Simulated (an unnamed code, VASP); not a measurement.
# AlH3 (Fd-3m): VASP beside the unnamed code

One calculation is typed for both programs; each brings its own data sets. How far apart do they land? Of the first pair: The cell is taken from a series of runs on this material, whose earlier steps may have relaxed, scaled, displaced or heated it; both programs get it as it stands.

Calculated with the unnamed code; plane waves, with VASP 6.6.1 beside it; PBEsol.

## (1) The starting structure

The structure is cubic, space group Fd-3m (No. 227). Conventional cell: a = 9.021 Å, b = 9.021 Å, c = 9.021 Å, α = 90.00°, β = 90.00°, γ = 90.00°. Nearest to Al lie 6 H at 1.72 Å. Nearest to H lie 2 Al at 1.72 Å. Farther neighbours are not listed.

As a file:

```xyz
16
Lattice="0.0000 4.5105 4.5105 4.5105 0.0000 4.5105 4.5105 4.5105 0.0000" Properties=species:S:1:pos:R:3 pbc="T T T"
Al    5.6381    3.3829    3.3829
Al    3.3829    5.6381    3.3829
Al    3.3829    3.3829    5.6381
Al    5.6381    5.6381    5.6381
H     4.5105    4.5105    2.7361
H     4.5105    4.5105    6.2850
H     4.5105    2.7361    4.5105
H     4.5105    6.2850    4.5105
H     2.7361    4.5105    4.5105
H     6.2850    4.5105    4.5105
H     6.7658    6.7658    8.5402
H     6.7658    6.7658    4.9913
H     6.7658    8.5402    6.7658
H     6.7658    4.9913    6.7658
H     8.5402    6.7658    6.7658
H     4.9913    6.7658    6.7658
```

## (2) VASP: single point, PBEsol, pair 1

With cell and atoms fixed, the geometry can't cause a difference; cores, projectors, grids and the points listed under the comparison can.

Lines of VASP's logs that name or quote its potential files are left out.

INCAR reads:

```
SYSTEM = AlH3
PREC = Accurate
ENCUT = 400
EDIFF = 1E-06
NELM = 120
ISMEAR = -1
SIGMA = 0.01
LREAL = .FALSE.
ALGO = Normal
GGA = PS
NBANDS = 28
LORBIT = 11
LWAVE = .FALSE.
LCHARG = .FALSE.
ISIF = 2
LASPH = .TRUE.
GGA_COMPAT = .FALSE.
EFERMI = MIDGAP
KPAR = 8
```

POSCAR reads:

```
AlH3
1.0
    0.0000000000      4.5105137855      4.5105137855
    4.5105137855      0.0000000000      4.5105137855
    4.5105137855      4.5105137855      0.0000000000
Al H
4 12
Direct
    0.1250000000      0.6250000000      0.6250000000
    0.6250000000      0.1250000000      0.6250000000
    0.6250000000      0.6250000000      0.1250000000
    0.6250000000      0.6250000000      0.6250000000
    0.3032992828      0.3032992828      0.6967007172
    0.6967007172      0.6967007172      0.3032992828
    0.3032992828      0.6967007172      0.3032992828
    0.6967007172      0.3032992828      0.6967007172
    0.6967007172      0.3032992828      0.3032992828
    0.3032992828      0.6967007172      0.6967007172
    0.9467007172      0.9467007172      0.5532992828
    0.5532992828      0.5532992828      0.9467007172
    0.9467007172      0.5532992828      0.9467007172
    0.5532992828      0.9467007172      0.5532992828
    0.5532992828      0.9467007172      0.9467007172
    0.9467007172      0.5532992828      0.5532992828
```

KPOINTS reads:

```
Automatic mesh
0
Gamma
6 6 6
0 0 0
```

PAW data sets: Al and H (PBE family, release 64).

The run is started by

```sh
> mpirun -np 8 vasp_std
```

Numbers of over 12 decimals in the logs are rounded to 6 here.

Log:

```text
[banner, memory and clock lines left out]
running    8 mpi-ranks, on    1 nodes
 distrk:  each k-point on    1 cores,    8 groups
 distr:  one band on    1 cores,    1 groups

 POSCAR found type information on POSCAR AlH
 POSCAR found :  2 types and      16 ions
|                                                                             |
|           W    W    AA    RRRRR   N    N  II  N    N   GGGG   !!!           |
|           W    W   A  A   R    R  NN   N  II  NN   N  G    G  !!!           |
|           W    W  A    A  R    R  N N  N  II  N N  N  G       !!!           |
|           W WW W  AAAAAA  RRRRR   N  N N  II  N  N N  G  GGG   !            |
|           WW  WW  A    A  R   R   N   NN  II  N   NN  G    G                |
|           W    W  A    A  R    R  N    N  II  N    N   GGGG   !!!           |
|                                                                             |
|     For optimal performance we recommend to set                             |
|       NCORE = 2 up to number-of-cores-per-socket                            |
|     NCORE specifies how many cores store one orbital (NPAR=cpu/NCORE).      |
|     This setting can greatly improve the performance of VASP for DFT.       |
|     The default, NCORE=1 might be grossly inefficient on modern             |
|     multi-core architectures or massively parallel machines. Do your        |
|     Unfortunately you need to use the default for GW and RPA                |
|     calculations (for HF NCORE is supported but not extensively tested      |
|     yet).                                                                   |
|                                                                             |

|                                                                             |
|               ----> ADVICE to this user running VASP <----                  |
|                                                                             |
|     You enforced a specific xc type in the INCAR file but a different       |
|     [... a line on the potential file left out ...]
|     I HOPE YOU KNOW WHAT YOU ARE DOING!                                     |
|                                                                             |

 LDA part: xc-table for (Slater+PW92), standard interpolation
 POSCAR, INCAR and KPOINTS ok, starting setup
 FFT: planning ... GRIDC
 FFT: planning ... GRID_SOFT
 FFT: planning ... GRID
 WAVECAR not read
 entering main loop
       N       E                     dE             d eps       ncg     rms          rms(c)
DAV:   1     0.125271719299E+02    0.12527E+02   -0.72723E+03   896   0.545E+02
DAV:   2    -0.546725562149E+02   -0.67200E+02   -0.64626E+02  1152   0.106E+02
DAV:   3    -0.587459553954E+02   -0.40734E+01   -0.40560E+01  1128   0.260E+01
DAV:   4    -0.588095171229E+02   -0.63562E-01   -0.63552E-01  1236   0.353E+00
DAV:   5    -0.588104686322E+02   -0.95151E-03   -0.95149E-03  1172   0.422E-01    0.109E+01
DAV:   6    -0.566689356905E+02    0.21415E+01   -0.92945E-01  1024   0.343E+00    0.580E+00
DAV:   7    -0.557337588543E+02    0.93518E+00   -0.15522E+00  1036   0.466E+00    0.842E-01
DAV:   8    -0.557607062066E+02   -0.26947E-01   -0.66615E-02   980   0.998E-01    0.319E-01
DAV:   9    -0.557748566887E+02   -0.14150E-01   -0.98419E-03   988   0.365E-01    0.164E-01
DAV:  10    -0.557782168346E+02   -0.33601E-02   -0.19075E-03   976   0.187E-01    0.270E-02
DAV:  11    -0.557783225269E+02   -0.10569E-03   -0.10664E-04  1088   0.454E-02    0.181E-02
DAV:  12    -0.557783489990E+02   -0.26472E-04   -0.23874E-05   976   0.230E-02    0.349E-03
DAV:  13    -0.557783496609E+02   -0.66194E-06   -0.91822E-07  1060   0.477E-03
   1 F= -.55778350E+02 E0= -.55778350E+02  d E =0.000000E+00
```

OUTCAR, selected parts (step 2):

```text
ion  position               nearest neighbor table
   1  0.125  0.625  0.625-   5 1.72   7 1.72  10 1.72  11 1.72  13 1.72  16 1.72   4 3.19   3 3.19
                             2 3.19   2 3.19   3 3.19   4 3.19
   2  0.625  0.125  0.625-   5 1.72   8 1.72   9 1.72  11 1.72  14 1.72  15 1.72   4 3.19   3 3.19
                             1 3.19   3 3.19   4 3.19   1 3.19
   3  0.625  0.625  0.125-   6 1.72   7 1.72   9 1.72  12 1.72  13 1.72  15 1.72   4 3.19   1 3.19
                             2 3.19   4 3.19   2 3.19   1 3.19
   4  0.625  0.625  0.625-   6 1.72   8 1.72  10 1.72  12 1.72  14 1.72  16 1.72   1 3.19   2 3.19
                             3 3.19   3 3.19   2 3.19   1 3.19
   5  0.303  0.303  0.697-   1 1.72   2 1.72
   6  0.697  0.697  0.303-   3 1.72   4 1.72
   7  0.303  0.697  0.303-   1 1.72   3 1.72
   8  0.697  0.303  0.697-   2 1.72   4 1.72
   9  0.697  0.303  0.303-   2 1.72   3 1.72
  10  0.303  0.697  0.697-   1 1.72   4 1.72
  11  0.947  0.947  0.553-   1 1.72   2 1.72
  12  0.553  0.553  0.947-   3 1.72   4 1.72
  13  0.947  0.553  0.947-   1 1.72   3 1.72
  14  0.553  0.947  0.553-   2 1.72   4 1.72
  15  0.553  0.947  0.947-   2 1.72   3 1.72
  16  0.947  0.553  0.553-   1 1.72   4 1.72

  LATTYP: Found a face centered cubic cell.
 ALAT       =     9.0210275710

 Subroutine GETGRP returns: Found 48 space group operations
 (whereof 24 operations were pure point group operations)

The static configuration has the point symmetry T_d .
 The point group associated with its full space group is O_h .

 Found     16 irreducible k-points:

   k-points           NKPTS =     16   k-points in BZ     NKDIM =     16   number of bands    NBANDS=     28

   dimension x,y,z NGX =    42 NGY =   42 NGZ =   42
   dimension x,y,z NGXF=    84 NGYF=   84 NGZF=   84

   ENCUT  =  400.0 eV  29.40 Ry    5.42 a.u.  10.40 10.40 10.40*2*pi/ulx,y,z

   NELECT =      24.0000    total number of electrons

 k-points in reciprocal lattice and weights: Automatic mesh
   0.00000000  0.00000000  0.00000000       0.005
   0.16666667  0.00000000  0.00000000       0.037
   0.33333333  0.00000000  0.00000000       0.037
   0.50000000  0.00000000  0.00000000       0.019
   0.16666667  0.16666667  0.00000000       0.028
   0.33333333  0.16666667  0.00000000       0.111
   0.50000000  0.16666667  0.00000000       0.111
  -0.33333333  0.16666667  0.00000000       0.111
  -0.16666667  0.16666667  0.00000000       0.056
[...]
-0.33333333  0.33333333  0.16666667       0.111
  -0.33333333  0.50000000  0.16666667       0.056

 average (electrostatic) potential at core
       1 -79.1794       2 -79.1794       3 -79.1794       4 -79.1794       5 -34.9214
       6 -34.9214       7 -34.9214       8 -34.9214       9 -34.9214      10 -34.9214
      11 -34.9214      12 -34.9214      13 -34.9214      14 -34.9214      15 -34.9214
      16 -34.9214

 E-fermi :   1.2034

 k-point     1 :       0.0000    0.0000    0.0000
  band No.  band energies     occupation
    ...
      8      -4.2041      2.00000
      9      -3.7979      2.00000
     10      -3.7979      2.00000
     11      -0.2685      2.00000
     12      -0.2685      2.00000
     13       3.0389      0.00000
     14       4.4067      0.00000
     15       4.4067      0.00000
     16       4.4067      0.00000
     17       6.3834      0.00000
    ...

 k-point     2 :       0.1667    0.0000    0.0000
  band No.  band energies     occupation
    ...
      8      -3.6058      2.00000
      9      -3.6058      2.00000
     10      -3.5273      2.00000
     11      -0.4874      2.00000
     12      -0.4874      2.00000
     13       3.2932      0.00000
     14       4.2104      0.00000
     15       4.6666      0.00000
     16       4.6666      0.00000
     17       5.5518      0.00000
    ...

 k-point     3 :       0.3333    0.0000    0.0000
  band No.  band energies     occupation
    ...
      8      -2.9580      2.00000
      9      -2.9580      2.00000
     10      -2.4682      2.00000
     11      -1.0699      2.00000
     12      -1.0699      2.00000
     13       3.5774      0.00000
     14       4.0060      0.00000
     15       4.4521      0.00000
     16       4.9373      0.00000
     17       4.9373      0.00000
    ...

  Total       -0.5513668     -0.5513668     -0.5513668     -0.0000000     -0.0000000     -0.0000000
  in kB       -4.8133028     -4.8133028     -4.8133028     -0.0000000     -0.0000000     -0.0000000
  external PRESSURE =      -4.8133028 kB  Pullay stress =       0.0000000 kB

  energy-cutoff  :      400.00
  volume of cell :      183.53
      direct lattice vectors                 reciprocal lattice vectors
     0.000000000  4.510513785  4.510513785    -0.110852117  0.110852117  0.110852117
     4.510513785  0.000000000  4.510513785     0.110852117 -0.110852117  0.110852117
     4.510513785  4.510513785  0.000000000     0.110852117  0.110852117 -0.110852117

 POSITION                                       TOTAL-FORCE (eV/Angst)
 -----------------------------------------------------------------------------------
      5.63814      3.38289      3.38289         0.000000      0.000000      0.000000
      3.38289      5.63814      3.38289         0.000000      0.000000      0.000000
      3.38289      3.38289      5.63814         0.000000      0.000000      0.000000
      5.63814      5.63814      5.63814         0.000000      0.000000      0.000000
      4.51051      4.51051      2.73607         0.000000      0.000000     -0.005733
      4.51051      4.51051      6.28496         0.000000      0.000000      0.005733
      4.51051      2.73607      4.51051         0.000000     -0.005733      0.000000
      4.51051      6.28496      4.51051         0.000000      0.005733      0.000000
      2.73607      4.51051      4.51051        -0.005733      0.000000      0.000000
      6.28496      4.51051      4.51051         0.005733      0.000000      0.000000
      6.76577      6.76577      8.54021         0.000000      0.000000      0.005733
      6.76577      6.76577      4.99133         0.000000      0.000000     -0.005733
      6.76577      8.54021      6.76577         0.000000      0.005733      0.000000
      6.76577      4.99133      6.76577         0.000000     -0.005733      0.000000
      8.54021      6.76577      6.76577         0.005733      0.000000      0.000000
      4.99133      6.76577      6.76577        -0.005733      0.000000      0.000000
 -----------------------------------------------------------------------------------
    total drift:                               -0.000000     -0.000000      0.000000

  FREE ENERGIE OF THE ION-ELECTRON SYSTEM (eV)
  ---------------------------------------------------
  free  energy   TOTEN  =       -55.7783496609 eV

  energy  without entropy=      -55.7783496609  energy(sigma->0) =      -55.77834966

 total charge
# of ion       s       p       d       tot
------------------------------------------
    1        0.355   0.393   0.000   0.748
    2        0.355   0.393   0.000   0.748
    3        0.355   0.393   0.000   0.748
    4        0.355   0.393   0.000   0.748
    5        0.585   0.006   0.000   0.591
    6        0.585   0.006   0.000   0.591
    7        0.585   0.006   0.000   0.591
    8        0.585   0.006   0.000   0.591
    9        0.585   0.006   0.000   0.591
   10        0.585   0.006   0.000   0.591
   11        0.585   0.006   0.000   0.591
   12        0.585   0.006   0.000   0.591
   13        0.585   0.006   0.000   0.591
   14        0.585   0.006   0.000   0.591
   15        0.585   0.006   0.000   0.591
   16        0.585   0.006   0.000   0.591
--------------------------------------------------
tot          8.444   1.643   0.000  10.087

[... 3 further parts left out ...]
```

The run ends at a pressure of -0.48 GPa, with forces up to 0.0057 eV/Å.

## (3) the unnamed code: single point, PBEsol, pair 1

The unnamed code runs on its default PAW (the set named soft_2) files.

The same cell, functional, mesh and smearing now go to the unnamed code.

input.yaml reads:

```yaml
crystal:
  lattice:
    - [0.0, 4.5105137855, 4.5105137855]
    - [4.5105137855, 0.0, 4.5105137855]
    - [4.5105137855, 4.5105137855, 0.0]
  atoms:
    - { symbol: Al, position: [0.125, 0.625, 0.625] }
    - { symbol: Al, position: [0.625, 0.125, 0.625] }
    - { symbol: Al, position: [0.625, 0.625, 0.125] }
    - { symbol: Al, position: [0.625, 0.625, 0.625] }
    - { symbol: H, position: [0.3032992828, 0.3032992828, 0.6967007172] }
    - { symbol: H, position: [0.6967007172, 0.6967007172, 0.3032992828] }
    - { symbol: H, position: [0.3032992828, 0.6967007172, 0.3032992828] }
    - { symbol: H, position: [0.6967007172, 0.3032992828, 0.6967007172] }
    - { symbol: H, position: [0.6967007172, 0.3032992828, 0.3032992828] }
    - { symbol: H, position: [0.3032992828, 0.6967007172, 0.6967007172] }
    - { symbol: H, position: [0.9467007172, 0.9467007172, 0.5532992828] }
    - { symbol: H, position: [0.5532992828, 0.5532992828, 0.9467007172] }
    - { symbol: H, position: [0.9467007172, 0.5532992828, 0.9467007172] }
    - { symbol: H, position: [0.5532992828, 0.9467007172, 0.5532992828] }
    - { symbol: H, position: [0.5532992828, 0.9467007172, 0.9467007172] }
    - { symbol: H, position: [0.9467007172, 0.5532992828, 0.5532992828] }
basis:
  ecutwfc: 420
  xc_grid: 2
hamiltonian:
  xc: pbesol
kpoints:
  mp_grid: { grid: [6, 6, 6] }
scf:
  occupations: { method: fermi_dirac, width: 0.01 }
  max_iter: 80
```

The run is started by

```sh
> dft run input.yaml --threads 4 --pin off --max-ram 7536MiB --backend cpu --events-out ev --progress --plain --runs-dir out
```

Log:

```text
Engine: dft, aarch64-unknown-linux-gnu
Pseudopotentials: kind: paw
Pseudopotential: Al, paw, valence charge 3, recommended cutoff 420 eV (normal), Al.paw
Pseudopotential: H, paw, valence charge 1, recommended cutoff 420 eV (normal), H.paw
Functional definition: PBEsol
  exchange = pbesol_x
  correlation = pbesol_c
Crystal: 16 atoms, lattice volume = 183.530 Å³
Basis set: ecut = 420 eV, 3647 PW (Γ), exchange–correlation on 90×90×90 points (8 copies of the dense FFT grid, shifted against one another)
Bands: 28, of which v1, the nominal top of the filled ones, is band 12 counted from 1 (11 counted from 0)
Symmetry: 48 space group operations
Space group: Fd-3m (ITA 227), of the structure as read, at distance tolerance 5.7e-5 Å
k-points: 16 of 216
Non-local potential: Al, projectors of the file, l = 0: 2, l = 1: 2, l = 2: 1
Non-local potential: H, projectors of the file, l = 0: 2, l = 1: 1
PAW form: soft (Blöchl's): semilocal exchange-correlation on the pseudo side does not see the compensation charge
PAW frozen core: Al, regenerated for the run's functional, and the local potential with it (the file was generated under x = pbe(κ = 0.804, μ = 0.219515), c = pbe(β = 0.066725))
PAW one-centre angular grid: Al, 110 points (default); XC on 64 Gauss nodes
PAW one-centre angular grid: H, 110 points (default); XC on 64 Gauss nodes
Initial density: superposition of atomic densities (neutral atoms: chi_scale 0, normalization atom), corrected by the library's trained network
Initial wavefunctions: pseudopotential atomic-orbital guess
Functional: x = pbesol(κ = 0.804, μ = 0.123457), c = pbesol(β = 0.046)
SCF iter   1: F=—  HF=-2285.866787 eV  |F-HF|=—  |Δ(HF+E_count)|=         —  Δρ=7.57e-3  dr2=7.36e-2  ethr=1.77e-3  ⟨swp⟩=6.4  Hψ=2594  notcnv=0  defer=42
preconditioner: auto → none  [insulator: Δε(μ)=2.861 eV  Ē_g=10.721 eV  σ=0.010 eV  W_gap=1.00  n_scr=14 (ndim 8)  ℏωp=13.4 eV  f_vac=0.154  D(μ)=0.00/eV (n_scr^D=0)  ε∞_Penn≈2.6]
SCF iter   2: F=—  HF=-2285.848855 eV  |F-HF|=—  |Δ(HF+E_count)|=   1.79e-2  Δρ=2.58e-3  dr2=8.54e-3  ethr=3.06e-4  ⟨swp⟩=2.1  Hψ=678  notcnv=0  defer=148
SCF iter   3: F=—  HF=-2285.847243 eV  |F-HF|=—  |Δ(HF+E_count)|=   1.61e-3  Δρ=1.84e-4  dr2=4.48e-5  ethr=3.56e-5  ⟨swp⟩=2.9  Hψ=575  notcnv=0  defer=32
automatic band count: iteration 3 solves 20 bands in place of 28: the levels show a gap, and the empty bands left out lie too high to hold charge; the band table lists the bands solved (type scf.n_extra_bands for more)
SCF iter   4: F=—  HF=-2285.847330 eV  |F-HF|=—  |Δ(HF+E_count)|=   8.76e-5  Δρ=4.29e-5  dr2=1.78e-6  ethr=1.87e-7  ⟨swp⟩=2.3  Hψ=540  notcnv=0  defer=32
iter 5 did not close the SCF: its close was put off for the readings that it lacked (scf_convergence_deferred on its scf_iter line)
SCF iter   5: F=-2285.847334 eV  HF=-2285.847334 eV  |F-HF|=1.35e-8  |Δ(HF+E_count)|=   3.92e-6  Δρ=3.10e-6  dr2=1.83e-8  ethr=7.40e-9  ⟨swp⟩=2.0  Hψ=537  notcnv=0  defer=32
SCF iter   6: F=-2285.847334 eV  HF=-2285.847334 eV  |F-HF|=5.30e-10  |Δ(HF+E_count)|=   1.94e-8  Δρ=4.62e-7  dr2=8.75e-10  ethr=7.64e-11  ⟨swp⟩=1.0  Hψ=864  notcnv=0
SCF 1 converged in 6 iterations: F = -2285.847334 eV  dr2 = 8.75e-10
  greatest PAW one-centre occupation: 0.393 electrons in one spin orbital (limit 2), on the Al atom at site 2 (counted from 0), in its partial waves of l = 0
SCF converged after 6 iterations
Free energy (F): -2285.847334 eV
Harris-Foulkes:  -2285.847334 eV  (|F-HF|=5.30e-10)
Internal energy: -2285.847334 eV  (E = F + TS)
E sigma→0 (E₀):  -2285.847334 eV
Fermi energy:    1.332294 eV
--- Per-component energies (eV) ---
  E_band       = -96.396552
  E_kinetic    = 261.675873
  E_local      = -400.462837  (includes V_loc(G=0)·N_el)
  E_nonlocal   = 56.605410
  E_hartree    = 131.557961
  E_xc         = -264.057698
  E_vxc        = -255.332434  (∫ρ·V_xc dr)
  E_paw        = -1824.823399  (= ΣΔE_a)
  E_vpaw       = -21.983422  (= ΣTr[D̂ρ^β])
  E_aug_tail   = -0.014824  (compensation charges beyond the density's cutoff)
  E_ewald      = -246.404375
  E_core_change = 0.076556  (= ΣΔE_core)
  E_smearing   = -0.000000  (= −TS)
  E_closure    = -0.000000  (closes the sum)
  Σ components = -2285.847334   (vs F -2285.847334, Δ=0.00e0)
```

Run time: 1 s. Hardware: 4 threads of Arm Neoverse V2, shared host; peak memory 0.47 GiB.

## (4) Comparison

Known differences besides the potentials themselves: the cutoff is 420 eV in the unnamed code and 400 eV in VASP; the unnamed code makes its cores anew for this functional, VASP keeps those of its PBE data sets. Total energies have different zeros and are not compared.

The two programs side by side:

| quantity | unnamed code | VASP | difference |
| --- | --- | --- | --- |
| gap on the k mesh (eV) | 2.945 | 2.944 | +0.001 |

A gap on the mesh is an upper bound, since the band edges may lie between its points.

(Continued in part 2 of 3.)

[Lines on the potential files, build, host, timing and source positions are cut from VASP's logs without a mark.]

[Logs are printed without paths, hosts, clocks, repeated set-up lines and the standing remarks that a program may print on its own settings, such as how far it seeks lower states.]

[Hosts, paths, dates, database ids (printed as entryN), source tags and the programs' standing remarks are cut or masked in the printed files.]

[VASP runs that did not converge can be left out without a line of their own.]
